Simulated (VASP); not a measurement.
# Os3Rh (Pm-3m) in VASP: single point with PBEsol

Aim: the single point of Os3Rh with PBEsol.

Everything below comes from runs of VASP 6.6.1. Logs are shortened: lines on timing, memory, paths and dates and some standing lists are left out, and cuts for length are marked.

## 1. The cell of the first run

Symmetry: Pm-3m, No. 221, cubic system. The conventional cell has a = 3.933 Å, b = 3.933 Å, c = 3.933 Å, α = 90.00°, β = 90.00°, γ = 90.00°. Within 3.7 Å of Rh (site symmetry m-3m) lie 12 Os at 2.78 Å. Within 3.7 Å of Os (site symmetry 4/mmm) lie 4 Rh at 2.78 Å and 8 Os at 2.78 Å.

## 2. Single point, PBEsol (Zr replaced by Rh, lengths x 0.967, strained)

The input, INCAR:

```
ALGO     = Normal         # electronic algorithm
EDIFF    = 1E-6           # SCF threshold, eV
ENCUT    = 520            # plane-wave cutoff, eV
GGA      = PS             # functional
ISIF     = 2              # what is computed and relaxed
ISMEAR   = 0              # smearing method
LASPH    = True           # aspherical terms in the spheres
LCHARG   = False          # write CHGCAR
LREAL    = False          # projectors in reciprocal space
LWAVE    = False          # write WAVECAR
NBANDS   = 28             # bands
NELM     = 100            # most SCF steps
PREC     = Accurate       # precision mode
SIGMA    = 0.1            # smearing width, eV
```

The input, KPOINTS:

```
k-points
0
Gamma
  4 4 4
```

The input, POSCAR:

```
Os3Rh
1.0
    3.9329515377      0.0000000000      0.0000000000
    0.0000000000      3.9329515377      0.0000000000
    0.0000000000      0.0000000000      3.9329515377
Rh Os
1 3
Direct
    0.0000000000      0.0000000000      0.0000000000
    0.5000000000      0.5000000000      0.0000000000
    0.5000000000      0.0000000000      0.5000000000
    0.0000000000      0.5000000000      0.5000000000
```

Potentials or basis: VASP PAW PBE potentials, release 64 (Rh_pv, Os).

The run is started by

```bash
$ cat potpaw_PBE.64/Rh_pv/POTCAR potpaw_PBE.64/Os/POTCAR > POTCAR
$ mpirun -np 1 vasp_std > vasp.out
```

OUTCAR:

```text
EDIFF = 1E-6
   ENCUT = 520
   GGA = PS
   ISIF = 2
   ISMEAR = 0
   LASPH = True
   LREAL = False
   NELM = 100
   PREC = Accurate

 ion  position               nearest neighbor table
   1  0.000  0.000  0.000-   2 2.78   3 2.78   4 2.78   3 2.78   4 2.78   2 2.78   4 2.78   4 2.78
                             2 2.78   3 2.78   3 2.78   2 2.78
   2  0.500  0.500  0.000-   1 2.78   3 2.78   4 2.78   3 2.78   4 2.78   1 2.78   3 2.78   3 2.78
                             1 2.78   4 2.78   4 2.78   1 2.78
   3  0.500  0.000  0.500-   1 2.78   2 2.78   4 2.78   1 2.78   2 2.78   2 2.78   4 2.78   2 2.78
                             1 2.78   4 2.78   1 2.78   4 2.78
   4  0.000  0.500  0.500-   1 2.78   2 2.78   3 2.78   1 2.78   2 2.78   1 2.78   3 2.78   1 2.78
                             2 2.78   3 2.78   2 2.78   3 2.78

  LATTYP: Found a simple cubic cell.
 ALAT       =     3.9329515377

  Lattice vectors:

 A1 = (   3.9329515377,   0.0000000000,   0.0000000000)
 A2 = (   0.0000000000,   3.9329515377,   0.0000000000)
 A3 = (   0.0000000000,   0.0000000000,   3.9329515377)

Analysis of symmetry for initial positions (statically):
=====================================================================
 Subroutine PRICEL returns:
 Original cell was already a primitive cell.

 Routine SETGRP: Setting up the symmetry group for a
 simple cubic supercell.

 Subroutine GETGRP returns: Found 48 space group operations
 (whereof 48 operations were pure point group operations)
 out of a pool of 48 trial point group operations.

The static configuration has the point symmetry O_h .

Analysis of symmetry for dynamics (positions and initial velocities):
=====================================================================
 Subroutine PRICEL returns:
 Original cell was already a primitive cell.

 Routine SETGRP: Setting up the symmetry group for a
 simple cubic supercell.

 Subroutine GETGRP returns: Found 48 space group operations
 (whereof 48 operations were pure point group operations)
 out of a pool of 48 trial point group operations.

The dynamic configuration has the point symmetry O_h .

 Subroutine INISYM returns: Found 48 space group operations
 (whereof 48 operations are pure point group operations),
 and found     1 'primitive' translations

----------------------------------------------------------------------------------------

                                     Primitive cell

  volume of cell :      60.8353

  direct lattice vectors                    reciprocal lattice vectors
     3.932951538  0.000000000  0.000000000     0.254261969  0.000000000  0.000000000
     0.000000000  3.932951538  0.000000000     0.000000000  0.254261969  0.000000000
     0.000000000  0.000000000  3.932951538     0.000000000  0.000000000  0.254261969

  length of vectors
     3.932951538  3.932951538  3.932951538     0.254261969  0.254261969  0.254261969

  position of ions in fractional coordinates (direct lattice)
     0.000000000  0.000000000  0.000000000
     0.500000000  0.500000000  0.000000000
     0.500000000  0.000000000  0.500000000
     0.000000000  0.500000000  0.500000000

  ion indices of the primitive-cell ions
   primitive index   ion index
                 1           1
                 2           2
                 3           3
                 4           4

----------------------------------------------------------------------------------------

 KPOINTS: k-points

Automatic generation of k-mesh.
 Grid dimensions read from file:
 generate k-points for:    4    4    4

 Generating k-lattice:

  Cartesian coordinates                     Fractional coordinates (reciprocal lattice)
     0.063565492  0.000000000  0.000000000     0.250000000  0.000000000  0.000000000
     0.000000000  0.063565492  0.000000000     0.000000000  0.250000000  0.000000000
     0.000000000  0.000000000  0.063565492     0.000000000  0.000000000  0.250000000

  Length of vectors
     0.063565492  0.063565492  0.063565492

  Shift w.r.t. Gamma in fractional coordinates (k-lattice)
     0.000000000  0.000000000  0.000000000

 Subroutine IBZKPT returns following result:
 ===========================================

 Found     10 irreducible k-points:

 Following reciprocal coordinates:
            Coordinates               Weight
  0.000000  0.000000  0.000000      1.000000
  0.250000  0.000000  0.000000      6.000000
  0.500000  0.000000  0.000000      3.000000
  0.250000  0.250000  0.000000     12.000000
  0.500000  0.250000  0.000000     12.000000
  0.500000  0.500000  0.000000      3.000000
  0.250000  0.250000  0.250000      8.000000
  0.500000  0.250000  0.250000     12.000000
  0.500000  0.500000  0.250000      6.000000
  0.500000  0.500000  0.500000      1.000000
   k-points           NKPTS =     10   k-points in BZ     NKDIM =     10   number of bands    NBANDS=     28
   number of dos      NEDOS =    301   number of ions     NIONS =      4
   total plane-waves  NPLWV =  27000
   dimension x,y,z NGX =    30 NGY =   30 NGZ =   30
   dimension x,y,z NGXF=    60 NGYF=   60 NGZF=   60
   ions per type =               1   3
   NGX,Y,Z   is equivalent  to a cutoff of  12.68, 12.68, 12.68 a.u.
   NGXF,Y,Z  is equivalent  to a cutoff of  25.36, 25.36, 25.36 a.u.
 SYSTEM =  unknown system
   PREC   = accura    normal or accurate (medium, high low for compatibility)
   ISTART =      0    job   : 0-new  1-cont  2-samecut
   ICHARG =      2    charge: 1-file 2-atom 10-const
   ISPIN  =      1    spin polarized calculation?
   LNONCOLLINEAR =      F non collinear calculations
   LSORBIT =      F    spin-orbit coupling
   LASPH  =      T    aspherical Exc in radial PAW
   ENCUT  =  520.0 eV  38.22 Ry    6.18 a.u.   7.31  7.31  7.31*2*pi/ulx,y,z
   NELM   =    100;   NELMIN=  2; NELMDL= -5     # of ELM steps
   EDIFF  = 0.1E-05   stopping-criterion for ELM
   LREAL  =      F    real-space projection
   EDIFFG = 0.1E-04   stopping-criterion for IOM
   NSW    =      0    number of steps for IOM
   IBRION =     -1    ionic relax: 0-MD 1-quasi-New 2-CG
   NFREE  =      0    steps in history (QN), initial steepest desc. (CG)
   ISIF   =      2    stress and relaxation
   ISYM   =      2    0-nonsym 1-usesym 2-fastsym
   POTIM  = 0.5000    time-step for ionic-motion
   TEBEG  =    0.0;   TEEND  =   0.0 temperature during run
   PSTRESS=    0.0 pullay stress
   NELECT =      39.0000    total number of electrons
   NUPDOWN=      -1.0000    fix difference up-down
   EMIN   =  10.00;   EMAX   =-10.00  energy-range for DOS
   EFERMI =   0.00;   METHOD = LEGACY
   ISMEAR =     0;   SIGMA  =   0.10  broadening in eV -4-tet -1-fermi 0-gaus
   EFERMI_NEDOS =   21; number of points for ismear=-14 and -15
   IALGO  =     38    algorithm
   IMIX   =      4    mixing-type and parameters
     AMIX     =   0.40;   BMIX     =  1.00
     AMIX_MAG =   1.60;   BMIX_MAG =  1.00
  volume/ion in A,a.u.               =      15.21       102.63
  Fermi-wavevector in a.u.,A,eV,Ry     =   1.411598  2.667534 27.111099  1.992610
  Thomas-Fermi vector in A             =   2.533433
   LORBIT       =      0    0 simple, 1 ext, 2 COOP (PROOUT), +10 PAW based schemes
   GGA     = PS    functional components
   LHFCALC =     F    Hartree Fock is set to
   AEXX    =    0.0000 exact exchange contribution
   IVDW    =     0    specifies the selected vdW correction
   LEPSILON=     F    determine dielectric tensor
   LRPA    =     F    only Hartree local field effects (RPA)
 non-spin polarized calculation
 Gauss-broadening in eV      SIGMA  =   0.10
  energy-cutoff  :      520.00
  volume of cell :       60.84
 maximum number of plane-waves:      1666
 NGX is ok and might be reduce to    30
   NGX = 15   NGY = 15   NGZ = 15

 number of electron      38.9999994 magnetization

 Free energy of the ion-electron system (eV)
  ---------------------------------------------------
  ext. energy  EPLUGINS =         0.00000000
  ---------------------------------------------------
  free energy    TOTEN  =       -43.89531839 eV

  energy without entropy =      -43.86061952  energy(sigma->0) =      -43.87796896

 E-fermi :   8.5309     XC(G=0): -13.6641

 val. band max:        8.5157998854   @ k =   0.5000   0.5000   0.0000
 cond. band min:       8.5379966763   @ k =   0.2500   0.2500   0.2500
 fundamental gap:      0.0221967909
 Fermi energy:         8.5309276922

 k-point     1 :       0.0000    0.0000    0.0000
  band No.  band energies     occupation
      1     -38.2175      2.00000
      2     -38.2175      2.00000
      3     -38.2175      2.00000
      4      -1.0316      2.00000
      5       1.9621      2.00000
      6       2.0891      2.00000
[... 20 lines left out ...]
     27      11.2866      0.00000
     28      19.0097      0.00000

 k-point     2 :       0.2500    0.0000    0.0000
  band No.  band energies     occupation
      1     -38.2214      2.00000
      2     -38.2183      2.00000
      3     -38.2183      2.00000
      4      -0.2007      2.00000
      5       2.3452      2.00000
      6       2.6020      2.00000
[... 20 lines left out ...]
     27      14.4416      0.00000
     28      17.8317      0.00000

 k-point     3 :       0.5000    0.0000    0.0000
  band No.  band energies     occupation
      1     -38.2253      2.00000
      2     -38.2190      2.00000
      3     -38.2190      2.00000
      4       1.4178      2.00000
      5       2.1276      2.00000
      6       3.4548      2.00000
[... 20 lines left out ...]
     27      17.4471      0.00000
     28      17.4478      0.00000

 k-point     4 :       0.2500    0.2500    0.0000
  band No.  band energies     occupation
      1     -38.2221      2.00000
      2     -38.2202      2.00000
      3     -38.2190      2.00000
      4       0.5369      2.00000
      5       2.9582      2.00000
      6       2.9858      2.00000
[... 144 lines left out ...]
     27      14.1798      0.00000
     28      15.5094      0.00000

 k-point     9 :       0.5000    0.5000    0.2500
  band No.  band energies     occupation
      1     -38.2216      2.00000
      2     -38.2216      2.00000
      3     -38.2204      2.00000
      4       2.2939      2.00000
      5       2.2939      2.00000
      6       2.3155      2.00000
[... 20 lines left out ...]
     27      11.9776      0.00000
     28      17.3015      0.00000

 k-point    10 :       0.5000    0.5000    0.5000
  band No.  band energies     occupation
      1     -38.2203      2.00000
      2     -38.2203      2.00000
      3     -38.2203      2.00000
      4       1.7745      2.00000
      5       1.7745      2.00000
      6       1.7745      2.00000
[... 20 lines left out ...]
     27      10.7086      0.00000
     28      15.9615      0.00000

------------------------ aborting loop because EDIFF is reached ----------------------------------------

  FORCE on cell =-STRESS in cart. coord.  units (eV):
  Direction    XX          YY          ZZ          XY          YZ          ZX
  --------------------------------------------------------------------------------------
  -------------------------------------------------------------------------------------
  Total      -11.7008706    -11.7008706    -11.7008706     -0.0000000     -0.0000000     -0.0000000
  in kB     -308.1576634   -308.1576634   -308.1576634     -0.0000000     -0.0000000     -0.0000000
  external PRESSURE =    -308.1576634 kB  Pullay stress =       0.0000000 kB

 VOLUME and BASIS-vectors are now :
 -----------------------------------------------------------------------------
  energy-cutoff  :      520.00
  volume of cell :       60.84
      direct lattice vectors                 reciprocal lattice vectors
     3.932951538  0.000000000  0.000000000     0.254261969  0.000000000  0.000000000
     0.000000000  3.932951538  0.000000000     0.000000000  0.254261969  0.000000000
     0.000000000  0.000000000  3.932951538     0.000000000  0.000000000  0.254261969

 POSITION                                       TOTAL-FORCE (eV/Angst)
 -----------------------------------------------------------------------------------
      0.00000      0.00000      0.00000         0.000000      0.000000      0.000000
      1.96648      1.96648      0.00000         0.000000      0.000000      0.000000
      1.96648      0.00000      1.96648         0.000000      0.000000      0.000000
      0.00000      1.96648      1.96648         0.000000      0.000000      0.000000
 -----------------------------------------------------------------------------------
    total drift:                                0.000000      0.000000     -0.000000

  FREE ENERGIE OF THE ION-ELECTRON SYSTEM (eV)
  ---------------------------------------------------
  free  energy   TOTEN  =       -43.8953183950 eV

  energy  without entropy=      -43.8606195219  energy(sigma->0) =      -43.87796896
```

It took 20 s on 1 thread of Intel Xeon Platinum 8259CL at 2.50GHz (Skylake/Cascade Lake), shared host; peak memory 0.17 GiB.

Results:

```
Free energy            : -43.8953 eV
Pressure               : -30.8 GPa
Band gap on the k mesh : zero (an odd number of electrons rules out a gap without spin polarisation)
```

Caveat: the k points lie up to 0.40 Å⁻¹ apart, too coarse for converged energies and pressures of a metal; the cell differs from its parent crystal (Zr replaced by Rh, lengths x 0.967, strained); the PAW data sets were made with another functional, which shifts forces and pressure a little; spin-orbit coupling is left out, which moves the levels of the heavy elements.
